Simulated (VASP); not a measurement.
**Gap, carriers and strain in TlBr**

Aim: the gap of TlBr, the masses at its band edges and their response to strain. The start is a cell from a database of measured crystal structures.

Calculated with VASP 6.6.1; PBE; plane waves and PAW (Tl_d, Br), in the first sound run; inputs show where later runs differ.

## (1) The structure

Symmetry: Pm-3m, No. 221, cubic system. Conventional cell: a = 3.980 Å, b = 3.980 Å, c = 3.980 Å, α = 90.00°, β = 90.00°, γ = 90.00°. Nearest to Tl lie 8 Br at 3.45 Å. Nearest to Br lie 8 Tl at 3.45 Å. Farther neighbours and most contacts between anions are not listed.

## (2) Relaxation of the atoms

The cell is kept as given; the atoms are relaxed first, so that no residual force shifts the band edges.

File INCAR:

```
SYSTEM = TlBr
PREC = Accurate
ENCUT = 400
EDIFF = 1E-06
NELM = 100
ISMEAR = 0
SIGMA = 0.02
LREAL = .FALSE.
ALGO = Normal
GGA = PE
NBANDS = 16
LORBIT = 11
LWAVE = .FALSE.
LCHARG = .FALSE.
KPAR = 4
IBRION = 2
NSW = 40
ISIF = 2
EDIFFG = -0.005
```

File POSCAR:

```
TlBr
1.0
    3.9800000000      0.0000000000      0.0000000000
    0.0000000000      3.9800000000      0.0000000000
    0.0000000000      0.0000000000      3.9800000000
Tl Br
1 1
Direct
    0.0000000000      0.0000000000      0.0000000000
    0.5000000000      0.5000000000      0.5000000000
```

File KPOINTS:

```
Automatic mesh
0
Gamma
8 8 8
0 0 0
```

The projector-augmented-wave data sets are Tl_d and Br (PBE family, release 64).

On the command line:

```sh
mpirun -np 4 vasp_std
```

The program printed:

```text
[banner, memory and clock lines left out]
running    4 mpi-ranks, on    1 nodes
 distrk:  each k-point on    1 cores,    4 groups
 distr:  one band on    1 cores,    1 groups

 POSCAR found type information on POSCAR TlBr
 POSCAR found :  2 types and       2 ions
 LDA part: xc-table for (Slater+PW92), standard interpolation
 POSCAR, INCAR and KPOINTS ok, starting setup
 FFT: planning ... GRIDC
 FFT: planning ... GRID_SOFT
 FFT: planning ... GRID
 WAVECAR not read
 entering main loop
       N       E                     dE             d eps       ncg     rms          rms(c)
DAV:   1     0.790715511606E+02    0.79072E+02   -0.85582E+03  1176   0.874E+02
DAV:   2    -0.315262528337E+01   -0.82224E+02   -0.80154E+02  1464   0.199E+02
DAV:   3    -0.578622140495E+01   -0.26336E+01   -0.26306E+01  1312   0.326E+01
DAV:   4    -0.579889568522E+01   -0.12674E-01   -0.12674E-01  1440   0.277E+00
DAV:   5    -0.579903360260E+01   -0.13792E-03   -0.13792E-03  1344   0.267E-01    0.279E+00
DAV:   6    -0.555708778050E+01    0.24195E+00   -0.38718E-01  1216   0.317E+00    0.163E+00
DAV:   7    -0.553197845236E+01    0.25109E-01   -0.12233E-01  1248   0.158E+00    0.868E-01
DAV:   8    -0.553268753723E+01   -0.70908E-03   -0.16482E-02  1280   0.851E-01    0.165E-01
DAV:   9    -0.553242279284E+01    0.26474E-03   -0.12543E-03  1296   0.197E-01    0.729E-02
DAV:  10    -0.553254980231E+01   -0.12701E-03   -0.27826E-04  1264   0.884E-02    0.213E-02
DAV:  11    -0.553254914539E+01    0.65692E-06   -0.29105E-05  1336   0.368E-02    0.627E-03
DAV:  12    -0.553254952242E+01   -0.37702E-06   -0.30829E-06  1304   0.883E-03
   1 F= -.55325495E+01 E0= -.55325495E+01  d E =-.553255E+01
 curvature:   0.00 expect dE= 0.000E+00 dE for cont linesearch  0.000E+00
 trial: gam= 0.00000 g(F)=  0.000E+00 g(S)=  0.000E+00 ort = 0.000E+00 (trialstep = 0.100E+01)
 search vector abs. value=  0.100E-09
 reached required accuracy - stopping structural energy minimisation
```

The job ended after 12 s (4 MPI ranks of AMD EPYC 7R43, shared host; peak memory 0.53 GiB).

Lines that name or quote the potential files are left out of all logs, and their timing lines are given in words.

From OUTCAR (step 2):

```text
ion  position               nearest neighbor table
   1  0.000  0.000  0.000-   2 3.45   2 3.45   2 3.45   2 3.45   2 3.45   2 3.45   2 3.45   2 3.45

  LATTYP: Found a simple cubic cell.
 ALAT       =     3.9800000000

 Subroutine GETGRP returns: Found 48 space group operations
 (whereof 48 operations were pure point group operations)

The static configuration has the point symmetry O_h .

 Found     35 irreducible k-points:

   k-points           NKPTS =     35   k-points in BZ     NKDIM =     35   number of bands    NBANDS=     16

   dimension x,y,z NGX =    28 NGY =   28 NGZ =   28
   dimension x,y,z NGXF=    56 NGYF=   56 NGZF=   56

   ENCUT  =  400.0 eV  29.40 Ry    5.42 a.u.   6.49  6.49  6.49*2*pi/ulx,y,z

   NELECT =      20.0000    total number of electrons

 k-points in reciprocal lattice and weights: Automatic mesh
   0.00000000  0.00000000  0.00000000       0.002
   0.12500000  0.00000000  0.00000000       0.012
   0.25000000  0.00000000  0.00000000       0.012
   0.37500000  0.00000000  0.00000000       0.012
   0.50000000  0.00000000  0.00000000       0.006
   0.12500000  0.12500000  0.00000000       0.023
   0.25000000  0.12500000  0.00000000       0.047
   0.37500000  0.12500000  0.00000000       0.047
   0.50000000  0.12500000  0.00000000       0.023
[...]
0.50000000  0.50000000  0.37500000       0.012
   0.50000000  0.50000000  0.50000000       0.002

 average (electrostatic) potential at core
       1 -85.8350       2 -61.9367

 E-fermi :   2.5263

 k-point     1 :       0.0000    0.0000    0.0000
  band No.  band energies     occupation
    ...
      6      -7.5448      2.00000
      7      -2.2664      2.00000
      8       1.0797      2.00000
      9       1.0797      2.00000
     10       1.0797      2.00000
     11       9.3975      0.00000
     12       9.3975      0.00000
     13       9.6120      0.00000
     14       9.6120      0.00000
     15       9.6120      0.00000
    ...

 k-point     2 :       0.1250    0.0000    0.0000
  band No.  band energies     occupation
    ...
      6      -7.5440      2.00000
      7      -2.4013      2.00000
      8       1.1463      2.00000
      9       1.1463      2.00000
     10       1.1655      2.00000
     11       8.1473      0.00000
     12       9.3933      0.00000
     13       9.3933      0.00000
     14       9.4944      0.00000
     15      10.4815      0.00000
    ...

 k-point     3 :       0.2500    0.0000    0.0000
  band No.  band energies     occupation
    ...
      6      -7.5420      2.00000
      7      -2.7204      2.00000
      8       1.3154      2.00000
      9       1.3154      2.00000
     10       1.4625      2.00000
     11       6.4647      0.00000
     12       8.8713      0.00000
     13       8.8713      0.00000
     14       9.7718      0.00000
     15      11.9487      0.00000
    ...

  Total        0.4517004      0.4517004      0.4517004     -0.0000000      0.0000000      0.0000000
  in kB       11.4792054     11.4792054     11.4792054     -0.0000000      0.0000000      0.0000000
  external PRESSURE =      11.4792054 kB  Pullay stress =       0.0000000 kB

  energy-cutoff  :      400.00
  volume of cell :       63.04
      direct lattice vectors                 reciprocal lattice vectors
     3.980000000  0.000000000  0.000000000     0.251256281  0.000000000  0.000000000
     0.000000000  3.980000000  0.000000000     0.000000000  0.251256281  0.000000000
     0.000000000  0.000000000  3.980000000     0.000000000  0.000000000  0.251256281

 POSITION                                       TOTAL-FORCE (eV/Angst)
 -----------------------------------------------------------------------------------
      0.00000      0.00000      0.00000         0.000000      0.000000      0.000000
      1.99000      1.99000      1.99000         0.000000      0.000000      0.000000
 -----------------------------------------------------------------------------------
    total drift:                               -0.000000      0.000000      0.000000

  FREE ENERGIE OF THE ION-ELECTRON SYSTEM (eV)
  ---------------------------------------------------
  free  energy   TOTEN  =        -5.5325495224 eV

  energy  without entropy=       -5.5325495224  energy(sigma->0) =       -5.53254952

 reached required accuracy - stopping structural energy minimisation

 total charge
# of ion       s       p       d       tot
------------------------------------------
    1        1.310   0.131   9.666  11.107
    2        1.615   3.228   0.007   4.850
--------------------------------------------------
tot          2.925   3.359   9.673  15.957

[... 3 further parts left out ...]
```

CONTCAR:

```
TlBr
   1.00000000000000
     3.9800000000000000    0.0000000000000000    0.0000000000000000
     0.0000000000000000    3.9800000000000000    0.0000000000000000
     0.0000000000000000    0.0000000000000000    3.9800000000000000
  Tl              Br
     1     1
Direct
     0.0000000000000000    0.0000000000000000    0.0000000000000000
     0.5000000000000000    0.5000000000000000    0.5000000000000000
```

The gap is read on the k-mesh alone, so it is an upper bound where the band edges lie off the mesh. The run keeps the 48 symmetry operations of its start, so it cannot find a distortion of lower symmetry.

The forces vanish from the start, and no atom moves.

This step gave:

```yaml
scf_cycles: 12
electrons: 20
bands: 16
irreducible_k_points: 35
symmetry_operations: 48
free_energy_toten: -5.533 eV
fermi_energy: 2.526 eV
pressure: 1.148 GPa
metallic: no
valence_top_at_k: 0.5, 0, 0
conduction_bottom_at_k: 0.5, 0, 0
least_direct_gap_at_k: 0.5, 0, 0
gap_on_the_k_mesh: 1.861 eV
least_direct_gap_on_the_k_mesh: 1.861 eV
```

## (3) Bands on a dense mesh

A dense even mesh and a path are solved together, since either alone can miss a band edge.

Changes to INCAR since step 2:

```diff
@@ -10,3 +10,3 @@
 GGA = PE
-NBANDS = 16
+NBANDS = 22
 LORBIT = 11
@@ -15,5 +15,2 @@
 KPAR = 4
-IBRION = 2
-NSW = 40
 ISIF = 2
-EDIFFG = -0.005
```

POSCAR is that of step 2.

File KPOINTS:

```
Automatic mesh
0
Gamma
10 10 10
0 0 0
```

File KPOINTS_OPT:

```
Line mode
24
Line-mode
Reciprocal
  0.00000000   0.00000000   0.00000000 GAMMA
  0.00000000   0.50000000   0.00000000 X

  0.00000000   0.50000000   0.00000000 X
  0.50000000   0.50000000   0.00000000 M

  0.50000000   0.50000000   0.00000000 M
  0.00000000   0.00000000   0.00000000 GAMMA

  0.00000000   0.00000000   0.00000000 GAMMA
  0.50000000   0.50000000   0.50000000 R

  0.50000000   0.50000000   0.50000000 R
  0.00000000   0.50000000   0.00000000 X

  0.50000000   0.50000000   0.00000000 M
  0.50000000   0.50000000   0.50000000 R
```

On the command line:

```sh
mpirun -np 4 vasp_std
```

The program printed:

```text
[... set-up lines as in an earlier step ...]
 entering main loop
       N       E                     dE             d eps       ncg     rms          rms(c)
DAV:   1     0.888085228175E+02    0.88809E+02   -0.80686E+03  2544   0.633E+02
DAV:   2    -0.231721927538E+01   -0.91126E+02   -0.87375E+02  2988   0.176E+02
DAV:   3    -0.577765775687E+01   -0.34604E+01   -0.34456E+01  3032   0.288E+01
DAV:   4    -0.579880090715E+01   -0.21143E-01   -0.21141E-01  2782   0.272E+00
DAV:   5    -0.579905869301E+01   -0.25779E-03   -0.25778E-03  3026   0.296E-01    0.279E+00
DAV:   6    -0.555696861280E+01    0.24209E+00   -0.28523E-01  2674   0.231E+00    0.163E+00
DAV:   7    -0.553228926524E+01    0.24679E-01   -0.10541E-01  2878   0.118E+00    0.859E-01
DAV:   8    -0.553299047564E+01   -0.70121E-03   -0.16353E-02  2776   0.630E-01    0.194E-01
DAV:   9    -0.553248277128E+01    0.50770E-03   -0.16467E-03  2748   0.178E-01    0.684E-02
DAV:  10    -0.553259875288E+01   -0.11598E-03   -0.25092E-04  2866   0.611E-02    0.199E-02
DAV:  11    -0.553260262858E+01   -0.38757E-05   -0.16478E-05  2946   0.220E-02    0.634E-03
DAV:  12    -0.553260294606E+01   -0.31748E-06   -0.18616E-06  2736   0.529E-03
   1 F= -.55326029E+01 E0= -.55326029E+01  d E =-.688555E-16
 Start KPOINTS_OPT (optional k-point list driver)
k-point batch [1-56\144]
       N       E                     dE             ncg
DAV:   1    -0.212361857851E+03   -0.21734E+05     2584
DAV:   2    -0.522482556724E+04   -0.50125E+04     2982
DAV:   3    -0.540272377293E+04   -0.17790E+03     3000
DAV:   4    -0.540377667784E+04   -0.10529E+01     2800
DAV:   5    -0.540378963922E+04   -0.12961E-01     3138
DAV:   6    -0.540378990166E+04   -0.26244E-03     2822
DAV:   7    -0.540378990824E+04   -0.65815E-05     3002
DAV:   8    -0.540378990849E+04   -0.25033E-06     1906
[...]
k-point batch [113-144\144]
       N       E                     dE             ncg
DAV:   1     0.149385426604E+05   -0.18781E+05     1464
DAV:   2     0.120414125065E+05   -0.28971E+04     1738
DAV:   3     0.119467723799E+05   -0.94640E+02     1786
DAV:   4     0.119462299835E+05   -0.54240E+00     1636
DAV:   5     0.119462226860E+05   -0.72975E-02     1654
DAV:   6     0.119462225265E+05   -0.15955E-03     1644
DAV:   7     0.119462225226E+05   -0.38742E-05     1516
DAV:   8     0.119462225224E+05   -0.17054E-06     1256
```

The job ended after 50 s (4 MPI ranks; peak memory 0.72 GiB).

Parts of OUTCAR (step 3):

```text
The static configuration has the point symmetry O_h .

 Found     56 irreducible k-points:

   k-points           NKPTS =     56   k-points in BZ     NKDIM =     56   number of bands    NBANDS=     22

   NELECT =      20.0000    total number of electrons

 E-fermi :   2.4858

 k-point     1 :       0.0000    0.0000    0.0000
  band No.  band energies     occupation
    ...
      6      -7.5448      2.00000
      7      -2.2664      2.00000
      8       1.0796      2.00000
      9       1.0796      2.00000
     10       1.0796      2.00000
     11       9.3974      0.00000
     12       9.3974      0.00000
     13       9.6120      0.00000
     14       9.6120      0.00000
     15       9.6120      0.00000
    ...

 k-point     2 :       0.1000    0.0000    0.0000
  band No.  band energies     occupation
    ...
      6      -7.5443      2.00000
      7      -2.3545      2.00000
      8       1.1228      2.00000
      9       1.1228      2.00000
     10       1.1334      2.00000
     11       8.4655      0.00000
     12       9.4597      0.00000
     13       9.4693      0.00000
     14       9.4693      0.00000
     15      10.2651      0.00000
    ...

  Total        0.4520993      0.4520993      0.4520993      0.0000000      0.0000000      0.0000000
  in kB       11.4893428     11.4893428     11.4893428      0.0000000      0.0000000      0.0000000
  external PRESSURE =      11.4893428 kB  Pullay stress =       0.0000000 kB

 POSITION                                       TOTAL-FORCE (eV/Angst)
 -----------------------------------------------------------------------------------
      0.00000      0.00000      0.00000         0.000000      0.000000      0.000000
      1.99000      1.99000      1.99000         0.000000      0.000000      0.000000
 -----------------------------------------------------------------------------------
    total drift:                                0.000000      0.000000      0.000000

  FREE ENERGIE OF THE ION-ELECTRON SYSTEM (eV)
  ---------------------------------------------------
  free  energy   TOTEN  =        -5.5326029461 eV

  energy  without entropy=       -5.5326029461  energy(sigma->0) =       -5.53260295

 total charge
# of ion       s       p       d       tot
------------------------------------------
    1        1.310   0.131   9.666  11.107
    2        1.615   3.228   0.007   4.849
--------------------------------------------------
tot          2.925   3.359   9.673  15.957

[... 6 parts as in an earlier step ...]

[... 6 further parts left out ...]
```

Numbers from this step:

```yaml
bands: 22
irreducible_k_points: 56
fermi_energy: 2.486 eV
pressure: 1.149 GPa
least_gap_on_mesh_and_path: 1.861 eV
least_direct_gap_on_mesh_and_path: 1.861 eV
```

The electronic bands at the labelled points (eV, zero at the valence-band top; v1 is the highest filled band, c1 the lowest empty one):

```csv
point,v4,v3,v2,v1,c1,c2,c3,c4
Γ,-4.65,-1.30,-1.30,-1.30,7.02,7.02,7.23,7.23
0.48 of the way,-5.07,-1.08,-1.08,-0.96,4.23,6.54,6.54,7.36
X,-5.54,-0.80,-0.80,0.00,1.86,5.77,5.77,8.01
0.48 of the way,-5.04,-2.03,-1.03,-0.76,3.31,5.14,6.34,8.66
M,-3.75,-2.93,-2.93,-0.72,4.87,4.87,7.39,7.70
0.52 of the way,-4.99,-2.13,-0.94,-0.35,3.70,5.49,6.50,8.56
Γ,-4.65,-1.30,-1.30,-1.30,7.02,7.02,7.23,7.23
0.48 of the way,-4.78,-1.82,-1.82,-0.48,4.60,4.60,4.85,9.86
R,-2.75,-1.92,-1.92,-1.92,2.15,2.15,2.15,12.82
0.52 of the way,-4.56,-2.04,-1.39,-1.33,3.60,3.64,6.00,9.77
X,-5.54,-0.80,-0.80,0.00,1.86,5.77,5.77,8.01
jump to M,-3.75,-2.93,-2.93,-0.72,4.87,4.87,7.39,7.70
0.48 of the way,-3.37,-2.53,-2.53,-1.34,3.51,3.51,4.28,9.55
R,-2.75,-1.92,-1.92,-1.92,2.15,2.15,2.15,12.82
```

Of the projections kept (Tl, Br), the largest for each band there; the rest of the weight can lie on other orbitals:

```csv
point,v4,v3,v2,v1,c1,c2,c3,c4
Γ,Tl 0.88,Br 0.96,Br 0.96,Br 0.96,Br 0.55,Br 0.55,Tl 0.78,Tl 0.78
X,Tl 0.78,Br 0.98,Br 0.98,Br 0.63,Tl 0.78,Tl 0.90,Tl 0.90,Br 1.00
M,Tl 0.99,Br 0.89,Br 0.89,Br 1.00,Tl 0.55,Tl 0.55,Tl 1.00,Br 0.65
Γ,Tl 0.88,Br 0.96,Br 0.96,Br 0.96,Br 0.55,Br 0.55,Tl 0.78,Tl 0.78
R,Tl 1.00,Br 0.95,Br 0.95,Br 0.95,Tl 0.92,Tl 0.92,Tl 0.92,Br 0.72
X,Tl 0.78,Br 0.98,Br 0.98,Br 0.63,Tl 0.78,Tl 0.90,Tl 0.90,Br 1.00
```

The electronic bands as a text plot (rows in eV, shown from -5.5 to 7.2 only):

```
    7.0 |+++         ++  ++    +++++                      +
    6.4 |   ++     ++      ++++ ++ ++                +++
    5.9 | +   +++++           +++   ++              +   ++ +
    5.4 |  +      ++       +++ +     +++           +    +
    4.8 |           +++++++           +++++            +  + +
    4.3 |   +        +   +    +            +         ++    +
    3.8 |           +     ++++           +  +     +++       ++
    3.2 |    +     +                      +      +++ ++      ++
    2.7 |     +                            +++  +++    +      ++
    2.2 |      + ++                          +++++      +      ++
    1.6 |       +                                        +
    1.1 |
    0.6 |
    0.0 |      ***                                      **
   -0.5 |    **   *  *****  ***      ****             **
   -1.0 | ***********     ******** **    *           ********
   -1.5 |*        * *     *   **********  **      *** **     ***
   -2.1 |          ***   *   *          **************        ***
   -2.6 |            ** *****                 **           ***  *
   -3.1 |              **                    *  **        *  ***
   -3.7 |              *                   **     *       ***
   -4.2 |             * **                *        *
   -4.7 |***        **    ****************          **
   -5.3 |   ********                                  ****
         Γ      X      M          Γ            R        X|M     R
```

At this level the gap is 1.86 eV.

The path shows a direct gap of 1.86 eV (valence top at X, conduction bottom at X).

(Continued in part 2 of 7.)

[Lines on the potential files, build, host, timing and source positions are cut from VASP's logs without a mark.]

[Logs are printed without paths, hosts, clocks, repeated set-up lines and the standing remarks that a program may print on its own settings, such as how far it seeks lower states.]

[Hosts, paths, dates, database ids (printed as entryN), source tags and the programs' standing remarks are cut or masked in the printed files.]

[In band tables of VASP the shares of atoms and orbitals are scaled to a sum of 1 inside the atoms' spheres.]
